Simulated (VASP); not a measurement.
# MnAu (Pm-3m) in VASP: a series of runs

The runs below take MnAu through single point, with r2SCAN.

Everything below comes from runs of VASP 6.6.1. Logs are shortened: lines on timing, memory, paths and dates and some standing lists are left out, and cuts for length are marked.

## 1. The cell of the first run

Symmetry: Pm-3m, No. 221, cubic system. Conventional cell: a = 3.208 Å, b = 3.208 Å, c = 3.208 Å, α = 90.00°, β = 90.00°, γ = 90.00°. Within 3.7 Å of Mn (site symmetry m-3m) lie 8 Au at 2.78 Å and 6 Mn at 3.21 Å. Au (site symmetry m-3m) has 8 Mn at 2.78 Å and 6 Au at 3.21 Å within 3.7 Å.

## 2. Single point, r2SCAN, collinear spin, ferromagnetic start

Input file POSCAR:

```
MnAu
1.0
    3.2077580000      0.0000000000      0.0000000000
    0.0000000000      3.2077580000      0.0000000000
    0.0000000000      0.0000000000      3.2077580000
Mn Au
1 1
Direct
    0.5000000000      0.5000000000      0.5000000000
    0.0000000000      0.0000000000      0.0000000000
```

Input file INCAR.step1:

```
SYSTEM = MnAu
  PREC = Accurate
  ENCUT = 520
  ISMEAR = -1
  SIGMA = 0.1
  LREAL = .False.
  LASPH = .True.
  NELM = 150
  ISPIN = 2
  MAGMOM = 5.2 0
  LMAXMIX = 4
  NBANDS = 23
  GGA = PE
  ALGO = Normal
  EDIFF = 1E-4
  LWAVE = .True.
  LCHARG = .False.
```

Input file INCAR.step2:

```
SYSTEM = MnAu
  PREC = Accurate
  ENCUT = 520
  EDIFF = 1E-7
  ISMEAR = -1
  SIGMA = 0.1
  LREAL = .False.
  LASPH = .True.
  NELM = 150
  ALGO = Normal
  ISIF = 2
  LWAVE = .False.
  LCHARG = .False.
  ISPIN = 2
  MAGMOM = 5.2 0
  LORBIT = 11
  LMAXMIX = 4
  METAGGA = R2SCAN
  LMIXTAU = .True.
  NBANDS = 23
  ISTART = 1
```

Input file KPOINTS:

```
Automatic mesh
0
Gamma
  7 7 7
  0 0 0
```

Potentials or basis: VASP PAW PBE potentials, release 64 (Mn_pv, Au).

Launch:

```
cat potpaw_PBE.64/Mn_pv/POTCAR potpaw_PBE.64/Au/POTCAR > POTCAR
cp INCAR.step1 INCAR
mpirun -np 1 vasp_std > vasp.out
cp INCAR.step2 INCAR
mpirun -np 1 vasp_std > vasp.out
```

OUTCAR:

```text
SYSTEM = MnAu
   PREC = Accurate
   ENCUT = 520
   EDIFF = 1E-7
   ISMEAR = -1
   LREAL = .False.
   LASPH = .True.
   NELM = 150
   ISIF = 2
   ISPIN = 2
   LORBIT = 11
   METAGGA = R2SCAN
   ISTART = 1

 ion  position               nearest neighbor table
   1  0.500  0.500  0.500-   2 2.78   2 2.78   2 2.78   2 2.78   2 2.78   2 2.78   2 2.78   2 2.78

   2  0.000  0.000  0.000-   1 2.78   1 2.78   1 2.78   1 2.78   1 2.78   1 2.78   1 2.78   1 2.78

  LATTYP: Found a simple cubic cell.
 ALAT       =     3.2077580000

  Lattice vectors:

 A1 = (   3.2077580000,   0.0000000000,   0.0000000000)
 A2 = (   0.0000000000,   3.2077580000,   0.0000000000)
 A3 = (   0.0000000000,   0.0000000000,   3.2077580000)

Analysis of symmetry for initial positions (statically):
=====================================================================
 Subroutine PRICEL returns:
 Original cell was already a primitive cell.

 Routine SETGRP: Setting up the symmetry group for a
 simple cubic supercell.

 Subroutine GETGRP returns: Found 48 space group operations
 (whereof 48 operations were pure point group operations)
 out of a pool of 48 trial point group operations.

The static configuration has the point symmetry O_h .

Analysis of symmetry for dynamics (positions and initial velocities):
=====================================================================
 Subroutine PRICEL returns:
 Original cell was already a primitive cell.

 Routine SETGRP: Setting up the symmetry group for a
 simple cubic supercell.

 Subroutine GETGRP returns: Found 48 space group operations
 (whereof 48 operations were pure point group operations)
 out of a pool of 48 trial point group operations.

The dynamic configuration has the point symmetry O_h .

Analysis of structural, dynamic, and magnetic symmetry:
=====================================================================
 Subroutine PRICEL returns:
 Original cell was already a primitive cell.

 Routine SETGRP: Setting up the symmetry group for a
 simple cubic supercell.

 Subroutine GETGRP returns: Found 48 space group operations
 (whereof 48 operations were pure point group operations)
 out of a pool of 48 trial point group operations.

The overall configuration has the point symmetry O_h .

 Subroutine INISYM returns: Found 48 space group operations
 (whereof 48 operations are pure point group operations),
 and found     1 'primitive' translations

----------------------------------------------------------------------------------------

[... 109 lines left out ...]
  Fermi-wavevector in a.u.,A,eV,Ry     =   1.472121  2.781906 29.485752  2.167142
  Thomas-Fermi vector in A             =   2.587174
   LORBIT       =     11    0 simple, 1 ext, 2 COOP (PROOUT), +10 PAW based schemes
   METAGGA = R2SCAN    functional components
   LHFCALC =     F    Hartree Fock is set to
   AEXX    =    0.0000 exact exchange contribution
   IVDW    =     0    specifies the selected vdW correction
   LEPSILON=     F    determine dielectric tensor
   LRPA    =     F    only Hartree local field effects (RPA)
 spin polarized calculation
  energy-cutoff  :      520.00
  volume of cell :       33.01
 maximum number of plane-waves:       904
 NGX is ok and might be reduce to    24
   NGX = 11   NGY = 11   NGZ = 11

 number of electron      24.0000037 magnetization       4.3441727

 Free energy of the ion-electron system (eV)
  ---------------------------------------------------
  ext. energy  EPLUGINS =         0.00000000
  ---------------------------------------------------
  free energy    TOTEN  =       -66.05242908 eV

  energy without entropy =      -66.04329703  energy(sigma->0) =      -66.04786305

 E-fermi :   8.5624     XC(G=0): -13.2146

 val. band max:        8.2716809314   @ k =   0.4286   0.4286   0.1429
 cond. band min:       8.8873532214   @ k =   0.4286   0.2857   0.1429
 fundamental gap:      0.6156722900
 Fermi energy:         8.5623674645

 spin component 1

 k-point     1 :       0.0000    0.0000    0.0000
  band No.  band energies     occupation
      1     -44.3809      1.00000
      2     -44.3809      1.00000
      3     -44.3809      1.00000
      4      -1.1800      1.00000
      5       1.7581      1.00000
      6       1.7581      1.00000
[... 509 lines left out ...]
     22      32.5931      0.00000
     23      34.4815      0.00000
 Fermi energy:         8.5623674645

 spin component 2

 k-point     1 :       0.0000    0.0000    0.0000
  band No.  band energies     occupation
      1     -38.5725      1.00000
      2     -38.5725      1.00000
      3     -38.5725      1.00000
      4      -1.0254      1.00000
      5       2.1937      1.00000
      6       2.1937      1.00000
[... 509 lines left out ...]
     22      34.8665      0.00000
     23      34.8665      0.00000

------------------------ aborting loop because EDIFF is reached ----------------------------------------

  FORCE on cell =-STRESS in cart. coord.  units (eV):
  Direction    XX          YY          ZZ          XY          YZ          ZX
  --------------------------------------------------------------------------------------
  -------------------------------------------------------------------------------------
  Total        0.0664511      0.0664511      0.0664511     -0.0000000     -0.0000000      0.0000000
  in kB        3.2255811      3.2255811      3.2255811     -0.0000000     -0.0000000      0.0000000
  external PRESSURE =       3.2255811 kB  Pullay stress =       0.0000000 kB

 VOLUME and BASIS-vectors are now :
 -----------------------------------------------------------------------------
  energy-cutoff  :      520.00
  volume of cell :       33.01
      direct lattice vectors                 reciprocal lattice vectors
     3.207758000  0.000000000  0.000000000     0.311744215  0.000000000  0.000000000
     0.000000000  3.207758000  0.000000000     0.000000000  0.311744215  0.000000000
     0.000000000  0.000000000  3.207758000     0.000000000  0.000000000  0.311744215

 POSITION                                       TOTAL-FORCE (eV/Angst)
 -----------------------------------------------------------------------------------
      1.60388      1.60388      1.60388         0.000000      0.000000      0.000000
      0.00000      0.00000      0.00000         0.000000      0.000000      0.000000
 -----------------------------------------------------------------------------------
    total drift:                                0.000000      0.000000     -0.000000

  FREE ENERGIE OF THE ION-ELECTRON SYSTEM (eV)
  ---------------------------------------------------
  free  energy   TOTEN  =       -66.0524290779 eV

  energy  without entropy=      -66.0432970277  energy(sigma->0) =      -66.04786305

 total charge

# of ion       s       p       d       tot
------------------------------------------
    1        0.289   6.212   4.888  11.389
    2        0.679   0.431   8.667   9.777
--------------------------------------------------
tot          0.968   6.643  13.555  21.166

 magnetization (x)

# of ion       s       p       d       tot
------------------------------------------
    1        0.032   0.025   4.118   4.174
    2       -0.057  -0.045   0.149   0.047
--------------------------------------------------
tot         -0.025  -0.021   4.266   4.221
```

OUTCAR.step1:

```text
SYSTEM = MnAu
   PREC = Accurate
   ENCUT = 520
   ISMEAR = -1
   LREAL = .False.
   LASPH = .True.
[... 1275 lines left out ...]
      1.60388      1.60388      1.60388         0.000000      0.000000      0.000000
      0.00000      0.00000      0.00000         0.000000      0.000000      0.000000
 -----------------------------------------------------------------------------------
    total drift:                                0.000000      0.000000     -0.000000

  FREE ENERGIE OF THE ION-ELECTRON SYSTEM (eV)
  ---------------------------------------------------
  free  energy   TOTEN  =       -12.2596307083 eV

  energy  without entropy=      -12.2243603961  energy(sigma->0) =      -12.24199555
```

It took 1.9 min on 1 thread of Intel Xeon 8259CL, shared host; peak memory 0.17 GiB.

Results:

```
Free energy                                           : -66.0524 eV
Pressure                                              : 0.3 GPa
Net moment                                            : 4.34 μB per cell
Site moments                                          : Mn +4.17; Au +0.05 μB
Valence electrons inside the program's atomic spheres : Mn 11.39; Au 9.78
```

Caveat: the PAW data sets were made with another functional, which shifts forces and pressure a little; spin-orbit coupling is left out, which moves the levels of the heavy elements.

## 3. Single point, r2SCAN, collinear spin, ferromagnetic start

This run uses another cell than the first one, of 17.16 Å³/atom.

Input file POSCAR:

```
MnAu
1.0
    3.2499701829      0.0000000000      0.0000000000
    0.0000000000      3.2499701829      0.0000000000
    0.0000000000      0.0000000000      3.2499701829
Mn Au
1 1
Direct
    0.5000000000      0.5000000000      0.5000000000
    0.0000000000      0.0000000000      0.0000000000
```

Input file INCAR.step1:

```
ALGO = Normal
EDIFF = 1E-4
ENCUT = 520
GGA = PE
ISMEAR = -1
ISPIN = 2
LASPH = T
LCHARG = F
LMAXMIX = 4
LREAL = F
LWAVE = T
MAGMOM = 5.2 0
NBANDS = 23
NELM = 150
PREC = Accurate
SIGMA = 0.1
```

Input file INCAR.step2:

```
ALGO = Normal
EDIFF = 1E-7
ENCUT = 520
ISIF = 2
ISMEAR = -1
ISPIN = 2
ISTART = 1
LASPH = T
LCHARG = F
LMAXMIX = 4
LMIXTAU = T
LORBIT = 11
LREAL = F
LWAVE = F
MAGMOM = 5.2 0
METAGGA = R2SCAN
NBANDS = 23
NELM = 150
PREC = Accurate
SIGMA = 0.1
```

Input file KPOINTS:

```
k-points
0
Gamma
  7 7 7
```

Potentials or basis: VASP PAW PBE potentials, release 64 (Mn_pv, Au).

Launch:

```
cat potpaw_PBE.64/Mn_pv/POTCAR potpaw_PBE.64/Au/POTCAR > POTCAR
cp INCAR.step1 INCAR
mpirun -np 1 vasp_std > vasp.out
cp INCAR.step2 INCAR
mpirun -np 1 vasp_std > vasp.out
```

OUTCAR:

```text
EDIFF = 1E-7
   ENCUT = 520
   ISIF = 2
   ISMEAR = -1
   ISPIN = 2
   ISTART = 1
   LASPH = T
   LORBIT = 11
   LREAL = F
   METAGGA = R2SCAN
   NELM = 150
   PREC = Accurate

 ion  position               nearest neighbor table
   1  0.500  0.500  0.500-   2 2.81   2 2.81   2 2.81   2 2.81   2 2.81   2 2.81   2 2.81   2 2.81

   2  0.000  0.000  0.000-   1 2.81   1 2.81   1 2.81   1 2.81   1 2.81   1 2.81   1 2.81   1 2.81

  LATTYP: Found a simple cubic cell.
 ALAT       =     3.2499701829

  Lattice vectors:

 A1 = (   3.2499701829,   0.0000000000,   0.0000000000)
 A2 = (   0.0000000000,   3.2499701829,   0.0000000000)
 A3 = (   0.0000000000,   0.0000000000,   3.2499701829)

Analysis of symmetry for initial positions (statically):
=====================================================================
 Subroutine PRICEL returns:
 Original cell was already a primitive cell.

 Routine SETGRP: Setting up the symmetry group for a
 simple cubic supercell.
[... 711 lines left out ...]
      3     -39.0704      1.00000
      4      -1.2327      1.00000
      5       1.9413      1.00000
      6       1.9413      1.00000
[... 509 lines left out ...]
     22      33.9546      0.00000
     23      33.9546      0.00000

------------------------ aborting loop because EDIFF is reached ----------------------------------------

  FORCE on cell =-STRESS in cart. coord.  units (eV):
  Direction    XX          YY          ZZ          XY          YZ          ZX
  --------------------------------------------------------------------------------------
  -------------------------------------------------------------------------------------
  Total       -0.9382621     -0.9382621     -0.9382621      0.0000000      0.0000000      0.0000000
  in kB      -43.7921864    -43.7921864    -43.7921864      0.0000000      0.0000000      0.0000000
  external PRESSURE =     -43.7921864 kB  Pullay stress =       0.0000000 kB

 VOLUME and BASIS-vectors are now :
 -----------------------------------------------------------------------------
  energy-cutoff  :      520.00
  volume of cell :       34.33
      direct lattice vectors                 reciprocal lattice vectors
     3.249970183  0.000000000  0.000000000     0.307695131  0.000000000  0.000000000
     0.000000000  3.249970183  0.000000000     0.000000000  0.307695131  0.000000000
     0.000000000  0.000000000  3.249970183     0.000000000  0.000000000  0.307695131

 POSITION                                       TOTAL-FORCE (eV/Angst)
 -----------------------------------------------------------------------------------
      1.62499      1.62499      1.62499         0.000000      0.000000      0.000000
      0.00000      0.00000      0.00000         0.000000      0.000000      0.000000
 -----------------------------------------------------------------------------------
    total drift:                                0.000000      0.000000     -0.000000

  FREE ENERGIE OF THE ION-ELECTRON SYSTEM (eV)
  ---------------------------------------------------
  free  energy   TOTEN  =       -66.0344805059 eV

  energy  without entropy=      -66.0223734160  energy(sigma->0) =      -66.02842696

 total charge

# of ion       s       p       d       tot
------------------------------------------
    1        0.280   6.196   4.874  11.350
    2        0.668   0.402   8.665   9.736
--------------------------------------------------
tot          0.948   6.598  13.540  21.086

 magnetization (x)

# of ion       s       p       d       tot
------------------------------------------
    1        0.032   0.023   4.147   4.202
    2       -0.057  -0.047   0.139   0.035
--------------------------------------------------
tot         -0.025  -0.024   4.286   4.237
```

Run time: 1.8 min. Hardware: 1 thread of Intel Xeon 8259CL, shared host; peak memory 0.17 GiB.

What came out:

* Free energy: -66.0345 eV
* Pressure: -4.4 GPa
* Net moment: 4.36 μB per cell
* Site moments: Mn +4.20; Au +0.04 μB
* Valence electrons inside the program's atomic spheres: Mn 11.35; Au 9.74

Caveat: the cell stands under tension; the PAW data sets were made with another functional, which shifts forces and pressure a little; spin-orbit coupling is left out, which moves the levels of the heavy elements.

## 4. Single point, r2SCAN, collinear spin, ferromagnetic start

This run uses another cell than the first one, of 17.82 Å³/atom.

Input file POSCAR:

```
MnAu
1.0
    3.2911134137      0.0000000000      0.0000000000
    0.0000000000      3.2911134137      0.0000000000
    0.0000000000      0.0000000000      3.2911134137
Mn Au
1 1
Direct
    0.5000000000      0.5000000000      0.5000000000
    0.0000000000      0.0000000000      0.0000000000
```

Input file INCAR.step1:

```
PREC = Accurate
ENCUT = 520
ISMEAR = -1
SIGMA = 0.1
LREAL = False
LASPH = True
NELM = 150
ISPIN = 2
MAGMOM = 5.2 0
LMAXMIX = 4
NBANDS = 23
GGA = PE
ALGO = Normal
EDIFF = 1E-4
LWAVE = True
LCHARG = False
```

Input file INCAR.step2:

```
PREC = Accurate
ENCUT = 520
EDIFF = 1E-6
ISMEAR = -1
SIGMA = 0.1
LREAL = False
LASPH = True
NELM = 150
ALGO = Normal
ISIF = 2
LWAVE = False
LCHARG = True
ISPIN = 2
MAGMOM = 5.2 0
LORBIT = 11
LMAXMIX = 4
METAGGA = R2SCAN
LMIXTAU = True
LELF = True
LVHAR = True
NBANDS = 23
ISTART = 1
```

Input file KPOINTS:

```
regular mesh
0
Gamma
  7 7 7
```

Launch:

```
cat potpaw_PBE.64/Mn_pv/POTCAR potpaw_PBE.64/Au/POTCAR > POTCAR
cp INCAR.step1 INCAR
mpirun -np 1 vasp_std > vasp.out
cp INCAR.step2 INCAR
mpirun -np 1 vasp_std > vasp.out
```

Wall time 1.8 min (1 thread of Intel Xeon 8259CL, shared host); peak memory 0.17 GiB.

It converged, with:

```yaml
Free_energy: -65.9823 eV
Pressure: -8.0 GPa
Net_moment: 4.38 μB per cell
Site_moments: Mn +4.23; Au +0.03 μB
Valence_electrons_inside_the_program's_atomic_spheres: Mn 11.32; Au 9.70
```

Levels at points of the mesh, in eV from the Fermi level:
Spin up:
```tsv
k point	band 10	band 11	band 12	band 13	band 14	band 15	band 16	band 17	band 18	band 19
(0.00, 0.00, 0.00)	-3.20	-3.20	-2.42	-2.42	-2.42	6.05	6.05	6.05	10.67	12.80
```
Spin down:
```
           k point  band 5  band 6  band 7  band 8  band 9  band 10  band 11  band 12  band 13  band 14
(0.00, 0.00, 0.00)   -5.88   -5.88   -4.07   -4.07   -4.07     1.54     1.54     2.49     2.49     2.49
```

Caveat: the cell stands under tension; the PAW data sets were made with another functional, which shifts forces and pressure a little; spin-orbit coupling is left out, which moves the levels of the heavy elements.

## 5. Single point, r2SCAN, collinear spin, ferromagnetic start

This run uses another cell than the first one, of 18.48 Å³/atom.

Input file POSCAR:

```
MnAu
1.0
    3.3312528990      0.0000000000      0.0000000000
    0.0000000000      3.3312528990      0.0000000000
    0.0000000000      0.0000000000      3.3312528990
Mn Au
1 1
Direct
    0.5000000000      0.5000000000      0.5000000000
    0.0000000000      0.0000000000      0.0000000000
```

Input file INCAR.step1:

```
PREC = Accurate
ENCUT = 520
ISMEAR = -1
SIGMA = 0.1
LREAL = F
LASPH = T
NELM = 150
ISPIN = 2
MAGMOM = 5.2 0
LMAXMIX = 4
NBANDS = 23
GGA = PE
ALGO = Normal
EDIFF = 1E-4
LWAVE = T
LCHARG = F
```

Input file INCAR.step2:

```
PREC = Accurate
ENCUT = 520
EDIFF = 1E-6
ISMEAR = -1
SIGMA = 0.1
LREAL = F
LASPH = T
NELM = 150
ALGO = Normal
ISIF = 2
LWAVE = F
LCHARG = T
ISPIN = 2
MAGMOM = 5.2 0
LORBIT = 11
LMAXMIX = 4
METAGGA = R2SCAN
LMIXTAU = T
LELF = T
LVHAR = T
NBANDS = 23
ISTART = 1
```

Input file KPOINTS:

```
Automatic mesh
0
Gamma
  7 7 7
```

Launch:

```
cat potpaw_PBE.64/Mn_pv/POTCAR potpaw_PBE.64/Au/POTCAR > POTCAR
cp INCAR.step1 INCAR
mpirun -np 1 vasp_std > vasp.out
cp INCAR.step2 INCAR
mpirun -np 1 vasp_std > vasp.out
```

It took 3.2 min on 1 thread of Intel Xeon 8259CL, shared host; peak memory 0.2 GiB.

The run converged. Its results:

```
Free energy                                           : -65.9054 eV
Pressure                                              : -10.6 GPa
Net moment                                            : 4.41 μB per cell
Site moments                                          : Mn +4.26; Au +0.02 μB
Valence electrons inside the program's atomic spheres : Mn 11.29; Au 9.67
```

Levels at points of the mesh, in eV from the Fermi level:
Spin up:
```csv
k point,band 11,band 12,band 13,band 14,band 15,band 16,band 17,band 18
"(0.00, 0.00, 0.00)",-3.22,-2.48,-2.48,-2.48,5.92,5.92,5.92,10.15
```
Spin down:
| k point | band 5 | band 6 | band 7 | band 8 | band 9 | band 10 | band 11 | band 12 | band 13 | band 14 |
| --- | --- | --- | --- | --- | --- | --- | --- | --- | --- | --- |
| (0.00, 0.00, 0.00) | -5.67 | -5.67 | -3.98 | -3.98 | -3.98 | 1.55 | 1.55 | 2.46 | 2.46 | 2.46 |

Caveat: the cell stands under tension; the PAW data sets were made with another functional, which shifts forces and pressure a little; spin-orbit coupling is left out, which moves the levels of the heavy elements.

## 6. The runs side by side

```csv
cell,gap on the mesh (eV),pressure (GPa),moment (μB)
"a = 3.208 Å, 2 atoms",none,0.3,4.34
"a = 3.250 Å, 2 atoms",none,-4.4,4.36
"a = 3.291 Å, 2 atoms",none,-8.0,4.38
"a = 3.331 Å, 2 atoms",none,-10.6,4.41
```

Alike in all rows: task single point; level r2SCAN; potentials or basis VASP PAW PBE potentials, release 64 (Mn_pv, Au); spin collinear, ferromagnetic start; k mesh 7 × 7 × 7; cutoff (eV) 520; smearing fermi-dirac 0.1 eV.

Caveats: the PAW data sets were made with another functional, which shifts forces and pressure a little; spin-orbit coupling is left out, which moves the levels of the heavy elements; the cell stands under tension (at least some runs).

Absolute energies hang on the potentials; compare differences alone.

The gap in the log of VASP goes by the Fermi energy; the results here count the filled bands.